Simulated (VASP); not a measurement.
## NdN: what each functional gives for the gap

How does the band gap of NdN depend on the functional? The starting structure is a measured crystal structure from the Crystallography Open Database. Cell and atoms stay as given. Meshes and data sets differ where the inputs say so.

Main program and level: VASP 6.6.1; Kohn-Sham DFT with plane waves and PAW; LDA, PBE, r2SCAN, TB-mBJ, LDA+U (Nd f 6 eV), r2SCAN+U (Nd f 3 eV), HSE06 and PBE0.

### 1. Starting point

Symmetry: Fm-3m, No. 225, cubic system. The conventional cell has a = 5.132 Å, b = 5.132 Å, c = 5.132 Å, α = 90.00°, β = 90.00°, γ = 90.00°. Nearest to Nd lie 6 N at 2.57 Å. N has 6 Nd at 2.57 Å nearest. Farther neighbours and most contacts between anions are not listed.

As a file:

```cif
data_structure
_symmetry_space_group_name_H-M 'P 1'
_symmetry_Int_Tables_number 1
_cell_length_a 3.6289
_cell_length_b 3.6289
_cell_length_c 3.6289
_cell_angle_alpha 60.000
_cell_angle_beta 60.000
_cell_angle_gamma 60.000
_cell_volume 33.79
loop_
_atom_site_label
_atom_site_type_symbol
_atom_site_fract_x
_atom_site_fract_y
_atom_site_fract_z
_atom_site_occupancy
Nd1 Nd 0.50000 0.50000 0.50000 1
N2 N 0.00000 0.00000 0.00000 1
```

### 2. Bands with LDA

LDA, the lowest rung, knows the local density alone.

Contents of INCAR:

```
SYSTEM = NdN
PREC = Accurate
ENCUT = 460
EDIFF = 1E-06
NELM = 100
ISMEAR = 0
SIGMA = 0.03
LREAL = .FALSE.
ALGO = Normal
GGA = CA
NBANDS = 22
ISPIN = 2
MAGMOM = 3 0
LMAXMIX = 6
LORBIT = 11
LWAVE = .FALSE.
LCHARG = .FALSE.
KPAR = 4
```

Contents of POSCAR:

```
NdN
1.0
    0.0000000000      2.5660000000      2.5660000000
    2.5660000000      0.0000000000      2.5660000000
    2.5660000000      2.5660000000      0.0000000000
Nd N
1 1
Direct
    0.5000000000      0.5000000000      0.5000000000
    0.0000000000      0.0000000000      0.0000000000
```

Contents of KPOINTS:

```
Automatic mesh
0
Gamma
8 8 8
0 0 0
```

Contents of KPOINTS_OPT:

```
Line mode
10
Line-mode
Reciprocal
  0.00000000   0.00000000   0.00000000 GAMMA
  0.50000000   0.00000000   0.50000000 X

  0.50000000   0.00000000   0.50000000 X
  0.50000000   0.25000000   0.75000000 W

  0.50000000   0.25000000   0.75000000 W
  0.37500000   0.37500000   0.75000000 K

  0.37500000   0.37500000   0.75000000 K
  0.00000000   0.00000000   0.00000000 GAMMA

  0.00000000   0.00000000   0.00000000 GAMMA
  0.50000000   0.50000000   0.50000000 L

  0.50000000   0.50000000   0.50000000 L
  0.62500000   0.25000000   0.62500000 U

  0.62500000   0.25000000   0.62500000 U
  0.50000000   0.25000000   0.75000000 W

  0.50000000   0.25000000   0.75000000 W
  0.50000000   0.50000000   0.50000000 L

  0.50000000   0.50000000   0.50000000 L
  0.37500000   0.37500000   0.75000000 K

  0.62500000   0.25000000   0.62500000 U
  0.50000000   0.00000000   0.50000000 X
```

The projector-augmented-wave data sets are Nd and N (PBE family, release 64).

On the command line:

```sh
$ mpirun -np 4 vasp_std
```

The log of the run:

```text
[banner, memory and clock lines left out]
running    4 mpi-ranks, on    1 nodes
 distrk:  each k-point on    1 cores,    4 groups
 distr:  one band on    1 cores,    1 groups

 POSCAR found type information on POSCAR NdN
 POSCAR found :  2 types and       2 ions
|                                                                             |
|               ----> ADVICE to this user running VASP <----                  |
|                                                                             |
|     You enforced a specific xc type in the INCAR file but a different       |
|     [... a line on the potential file left out ...]
|     I HOPE YOU KNOW WHAT YOU ARE DOING!                                     |
|                                                                             |

 LDA part: xc-table for (Slater(with rela. corr.)+CA(PZ))
 , standard interpolation
 POSCAR, INCAR and KPOINTS ok, starting setup
 FFT: planning ... GRIDC
 FFT: planning ... GRID_SOFT
 FFT: planning ... GRID
 WAVECAR not read
 entering main loop
       N       E                     dE             d eps       ncg     rms          rms(c)
DAV:   1     0.936755437177E+02    0.93676E+02   -0.69456E+03  3584   0.205E+03
DAV:   2    -0.144081977317E+02   -0.10808E+03   -0.95524E+02  4058   0.293E+02
DAV:   3    -0.239616659655E+02   -0.95535E+01   -0.93643E+01  4158   0.100E+02
DAV:   4    -0.243638399776E+02   -0.40217E+00   -0.39887E+00  4210   0.109E+01
DAV:   5    -0.244507977578E+02   -0.86958E-01   -0.86912E-01  3772   0.276E+00    0.372E+01
DAV:   6    -0.596672828128E+02   -0.35216E+02   -0.18130E+02  3556   0.161E+02    0.835E+01
DAV:   7    -0.189799643269E+02    0.40687E+02   -0.13270E+02  3334   0.128E+02    0.472E+01
DAV:   8    -0.198504910605E+02   -0.87053E+00   -0.32918E+00  4328   0.163E+01    0.443E+01
DAV:   9    -0.209479697014E+02   -0.10975E+01   -0.46477E-01  4150   0.978E+00    0.836E+01
DAV:  10    -0.188114565848E+02    0.21365E+01   -0.45125E+00  4306   0.269E+01    0.408E+01
DAV:  11    -0.188781017072E+02   -0.66645E-01   -0.19576E-01  4010   0.397E+00    0.797E+00
DAV:  12    -0.188007443028E+02    0.77357E-01   -0.13294E-01  4234   0.666E+00    0.108E+01
DAV:  13    -0.188075684441E+02   -0.68241E-02   -0.11504E-02  4184   0.102E+00    0.279E+00
DAV:  14    -0.188006619724E+02    0.69065E-02   -0.10476E-02  3652   0.191E+00    0.331E+00
DAV:  15    -0.187999204841E+02    0.74149E-03   -0.23521E-03  4600   0.649E-01    0.830E-01
DAV:  16    -0.187997328303E+02    0.18765E-03   -0.31518E-04  4298   0.200E-01    0.111E+00
DAV:  17    -0.187997455036E+02   -0.12673E-04   -0.10685E-03  4078   0.256E-01    0.108E+00
DAV:  18    -0.187997582322E+02   -0.12729E-04   -0.42615E-05  4178   0.835E-02    0.194E-01
DAV:  19    -0.187997486168E+02    0.96155E-05   -0.51266E-05  3752   0.751E-02    0.524E-02
DAV:  20    -0.187997461512E+02    0.24656E-05   -0.38076E-06  1842   0.300E-02    0.854E-02
DAV:  21    -0.187997453308E+02    0.82036E-06   -0.65024E-07  1432   0.161E-02
   1 F= -.18799745E+02 E0= -.18796763E+02  d E =-.596530E-02  mag=     2.9902
 Start KPOINTS_OPT (optional k-point list driver)
k-point batch [1-29\100]
       N       E                     dE             ncg
DAV:   1    -0.321963461631E+03   -0.17570E+05     3610
DAV:   2    -0.302273285003E+04   -0.27008E+04     4072
DAV:   3    -0.327699490036E+04   -0.25426E+03     4162
DAV:   4    -0.328814189161E+04   -0.11147E+02     4062
DAV:   5    -0.329150959858E+04   -0.33677E+01     3904
DAV:   6    -0.329158285725E+04   -0.73259E-01     3816
DAV:   7    -0.329158658085E+04   -0.37236E-02     3570
DAV:   8    -0.329158672596E+04   -0.14511E-03     2860
DAV:   9    -0.329158675036E+04   -0.24402E-04     3130
DAV:  10    -0.329158675112E+04   -0.76194E-06     2152
[...]
k-point batch [88-100\100]
       N       E                     dE             ncg
DAV:   1     0.101296537251E+05   -0.91229E+04     1630
DAV:   2     0.897264819147E+04   -0.11570E+04     1850
DAV:   3     0.885983682123E+04   -0.11281E+03     1892
DAV:   4     0.885550632488E+04   -0.43305E+01     1766
DAV:   5     0.885374869395E+04   -0.17576E+01     1822
DAV:   6     0.885372214260E+04   -0.26551E-01     1622
DAV:   7     0.885372038449E+04   -0.17581E-02     1624
DAV:   8     0.885372033082E+04   -0.53670E-04     1244
DAV:   9     0.885372031891E+04   -0.11912E-04     1446
DAV:  10     0.885372031865E+04   -0.26335E-06     1060
```

The job ended after 22 s (4 MPI ranks of Intel Xeon 6975P-C (Granite Rapids), shared host; peak memory 0.75 GiB; 85 s of CPU time).

Lines that name or quote the potential files are left out of all logs, and their timing lines are given in words.

Parts of OUTCAR (step 2):

```text
ion  position               nearest neighbor table
   1  0.500  0.500  0.500-   2 2.57   2 2.57   2 2.57   2 2.57   2 2.57   2 2.57
   2  0.000  0.000  0.000-   1 2.57   1 2.57   1 2.57   1 2.57   1 2.57   1 2.57

  LATTYP: Found a face centered cubic cell.
 ALAT       =     5.1320000000

 Subroutine GETGRP returns: Found 48 space group operations
 (whereof 48 operations were pure point group operations)

The static configuration has the point symmetry O_h .

 Found     29 irreducible k-points:

   k-points           NKPTS =     29   k-points in BZ     NKDIM =     29   number of bands    NBANDS=     22

   dimension x,y,z NGX =    28 NGY =   28 NGZ =   28
   dimension x,y,z NGXF=    56 NGYF=   56 NGZF=   56

   ENCUT  =  460.0 eV  33.81 Ry    5.81 a.u.   6.35  6.35  6.35*2*pi/ulx,y,z

   NELECT =      19.0000    total number of electrons

 k-points in reciprocal lattice and weights: Automatic mesh
   0.00000000  0.00000000  0.00000000       0.002
   0.12500000  0.00000000  0.00000000       0.016
   0.25000000  0.00000000  0.00000000       0.016
   0.37500000  0.00000000  0.00000000       0.016
   0.50000000  0.00000000  0.00000000       0.008
   0.12500000  0.12500000  0.00000000       0.012
   0.25000000  0.12500000  0.00000000       0.047
   0.37500000  0.12500000  0.00000000       0.047
   0.50000000  0.12500000  0.00000000       0.047
[...]
-0.37500000  0.50000000  0.12500000       0.023
  -0.25000000  0.50000000  0.25000000       0.012

 average (electrostatic) potential at core
       1 -55.9258       2 -62.1283

 E-fermi :   5.0375

 spin component 1
 k-point     1 :       0.0000    0.0000    0.0000
  band No.  band energies     occupation
    ...
      5      -7.3752      1.00000
      6       3.5745      1.00000
      7       3.5745      1.00000
      8       3.5745      1.00000
      9       4.8212      1.00000
     10       5.1401      0.00000
     11       5.1402      0.00000
     12       5.1402      0.00000
     13       6.4617      0.00000
     14       6.4617      0.00000
    ...

 k-point     2 :       0.1250    0.0000    0.0000
  band No.  band energies     occupation
    ...
      5      -7.0450      1.00000
      6       3.1970      1.00000
      7       3.4273      1.00000
      8       3.4273      1.00000
      9       4.8147      1.00000
     10       5.0762      0.03395
     11       5.0762      0.03394
     12       5.1418      0.00000
     13       5.8669      0.00000
     14       6.0008      0.00000
    ...

 k-point     3 :       0.2500    0.0000    0.0000
  band No.  band energies     occupation
    ...
      7       3.0415      1.00000
      8       3.0415      1.00000
      9       4.8349      1.00000
     10       4.9657      0.99964
     11       4.9657      0.99964
     12       5.1454      0.00000
     13       5.4059      0.00000
     14       5.4675      0.00000
     15       5.4675      0.00000
     16       8.4387      0.00000
    ...

 k-point     4 :       0.3750    0.0000    0.0000
  band No.  band energies     occupation
    ...
      7       2.6484      1.00000
      8       2.6484      1.00000
      9       4.8858      1.00000
     10       4.8858      1.00000
     11       4.9048      1.00000
     12       5.1488      0.00000
     13       5.2187      0.00000
     14       5.2187      0.00000
     15       5.2634      0.00000
     16       9.2749      0.00000
    ...

 k-point     5 :       0.5000    0.0000    0.0000
  band No.  band energies     occupation
    ...
      7       2.4901      1.00000
      8       2.4901      1.00000
      9       4.8575      1.00000
     10       4.8575      1.00000
     11       4.9411      1.00000
     12       5.1504      0.00000
     13       5.1542      0.00000
     14       5.1542      0.00000
     15       5.2408      0.00000
     16       9.8284      0.00000
    ...

 k-point     6 :       0.1250    0.1250    0.0000
  band No.  band energies     occupation
    ...
      5      -6.9874      1.00000
      6       2.8560      1.00000
      7       3.5728      1.00000
      8       3.5728      1.00000
      9       4.8067      1.00000
     10       5.0793      0.02427
     11       5.0793      0.02427
     12       5.0951      0.00329
     13       5.6867      0.00000
     14       6.1520      0.00000
    ...

  Total       -3.1889134     -3.1889134     -3.1889134     -0.0000000      0.0000000     -0.0000000
  in kB     -151.2005456   -151.2005456   -151.2005456     -0.0000000      0.0000000     -0.0000000
  external PRESSURE =    -151.2005456 kB  Pullay stress =       0.0000000 kB

  energy-cutoff  :      460.00
  volume of cell :       33.79
      direct lattice vectors                 reciprocal lattice vectors
     0.000000000  2.566000000  2.566000000    -0.194855807  0.194855807  0.194855807
     2.566000000  0.000000000  2.566000000     0.194855807 -0.194855807  0.194855807
     2.566000000  2.566000000  0.000000000     0.194855807  0.194855807 -0.194855807

 POSITION                                       TOTAL-FORCE (eV/Angst)
 -----------------------------------------------------------------------------------
      2.56600      2.56600      2.56600        -0.000000     -0.000000      0.000000
      0.00000      0.00000      0.00000         0.000000      0.000000     -0.000000
 -----------------------------------------------------------------------------------
    total drift:                                0.000000      0.000000      0.000000

  FREE ENERGIE OF THE ION-ELECTRON SYSTEM (eV)
  ---------------------------------------------------
  free  energy   TOTEN  =       -18.7997453308 eV

  energy  without entropy=      -18.7937800304  energy(sigma->0) =      -18.79676268

 total charge
# of ion       s       p       d       f       tot
--------------------------------------------------
    1        1.971   5.384   0.550   3.078  10.983
    2        1.250   2.311   0.000   0.000   3.561
--------------------------------------------------
tot          3.221   7.695   0.550   3.078  14.544

 magnetization (x)
# of ion       s       p       d       f       tot
--------------------------------------------------
    1       -0.005  -0.103   0.082   2.861   2.834
    2       -0.009  -0.166   0.000   0.000  -0.175
--------------------------------------------------
tot         -0.015  -0.269   0.082   2.861   2.659

[... 6 further parts left out ...]
```

The cell holds one magnetic atom, so no antiferromagnetic order fits into it. The run shows no gap at this level; if that holds and bands cross the Fermi level widely, this k-mesh is coarse for it. Without U or exact exchange the f electrons of Nd come out too delocalised, which can shrink the cell and pin f bands at the Fermi level. Spin-orbit coupling is off here; with elements this heavy it can split and shift levels by tenths of an eV. The PAW data sets were made with PBE, a small mismatch for LDA. At this level the cell is under a tension of 15.1 GPa, so at these settings it is away from equilibrium.

LDA gives no gap.

### 3. Bands with PBE

PBE, the usual starting point, adds the gradient of the density.

Changes to INCAR since step 2:

```diff
@@ -9,3 +9,3 @@
 ALGO = Normal
-GGA = CA
+GGA = PE
 NBANDS = 22
```

POSCAR is that of step 2.

KPOINTS is that of step 2.

KPOINTS_OPT is that of step 2.

On the command line:

```sh
$ mpirun -np 4 vasp_std
```

The log of the run:

```text
[banner, memory and clock lines left out]
running    4 mpi-ranks, on    1 nodes
[...]
LDA part: xc-table for (Slater+PW92), standard interpolation
 POSCAR, INCAR and KPOINTS ok, starting setup
[...]
entering main loop
       N       E                     dE             d eps       ncg     rms          rms(c)
DAV:   1     0.961255417949E+02    0.96126E+02   -0.69608E+03  3584   0.205E+03
DAV:   2    -0.126347802374E+02   -0.10876E+03   -0.96433E+02  4050   0.294E+02
DAV:   3    -0.222532870944E+02   -0.96185E+01   -0.94276E+01  4176   0.101E+02
DAV:   4    -0.226652656016E+02   -0.41198E+00   -0.40856E+00  4168   0.109E+01
[...]
DAV:  24    -0.172743111402E+02   -0.12475E-04   -0.44670E-06  3894   0.244E-02    0.151E-02
DAV:  25    -0.172743136125E+02   -0.24723E-05   -0.36119E-07  1436   0.124E-02    0.415E-02
DAV:  26    -0.172743135326E+02    0.79878E-07   -0.10841E-07  1372   0.103E-02
   1 F= -.17274314E+02 E0= -.17271516E+02  d E =-.559508E-02  mag=     3.0000
 Start KPOINTS_OPT (optional k-point list driver)
k-point batch [1-29\100]
       N       E                     dE             ncg
DAV:   1    -0.125501480490E+03   -0.17374E+05     3604
DAV:   2    -0.286114349972E+04   -0.27356E+04     4076
DAV:   3    -0.311739229773E+04   -0.25625E+03     4152
DAV:   4    -0.312796768210E+04   -0.10575E+02     4022
[...]
DAV:   9    -0.313158666134E+04   -0.24677E-04     3180
DAV:  10    -0.313158666249E+04   -0.11565E-05     2218
DAV:  11    -0.313158666256E+04   -0.71329E-07     1942
[...]
k-point batch [88-100\100]
       N       E                     dE             ncg
DAV:   1     0.102178717021E+05   -0.90347E+04     1630
DAV:   2     0.904304609956E+04   -0.11748E+04     1836
DAV:   3     0.893030529916E+04   -0.11274E+03     1928
DAV:   4     0.892595028566E+04   -0.43550E+01     1764
[...]
DAV:   8     0.892439683097E+04   -0.57217E-04     1252
DAV:   9     0.892439681977E+04   -0.11197E-04     1472
DAV:  10     0.892439681950E+04   -0.27496E-06     1034
```

Run time: 26 s. Hardware: 4 MPI ranks; peak memory 0.8 GiB; 100 s of CPU time.

From OUTCAR (step 3):

```text
  Total       -1.1359246     -1.1359246     -1.1359246      0.0000000      0.0000000     -0.0000000
  in kB      -53.8592291    -53.8592291    -53.8592291      0.0000000      0.0000000     -0.0000000
  external PRESSURE =     -53.8592291 kB  Pullay stress =       0.0000000 kB

 POSITION                                       TOTAL-FORCE (eV/Angst)
 -----------------------------------------------------------------------------------
      2.56600      2.56600      2.56600         0.000000      0.000000     -0.000000
      0.00000      0.00000      0.00000        -0.000000     -0.000000      0.000000
 -----------------------------------------------------------------------------------
    total drift:                                0.000000      0.000000      0.000000

  FREE ENERGIE OF THE ION-ELECTRON SYSTEM (eV)
  ---------------------------------------------------
  free  energy   TOTEN  =       -17.2743135326 eV

  energy  without entropy=      -17.2687184492  energy(sigma->0) =      -17.27151599

 magnetization (x)
# of ion       s       p       d       f       tot
--------------------------------------------------
    1       -0.013  -0.114   0.086   2.893   2.852
    2       -0.010  -0.170   0.000   0.000  -0.180
--------------------------------------------------
tot         -0.023  -0.284   0.086   2.893   2.672

[... 2 parts as in an earlier step ...]

[... 1 further part left out ...]
[key lines of the parts left out:]
E-fermi :   5.4581
```

PBE gives no gap.

[end of part 1 of 3]

[Lines on the potential files, build, host, timing and source positions are cut from VASP's logs without a mark.]

[Logs are printed without paths, hosts, clocks, repeated set-up lines and the standing remarks that a program may print on its own settings, such as how far it seeks lower states.]

[Hosts, paths, dates, database ids (printed as entryN), source tags and the programs' standing remarks are cut or masked in the printed files.]
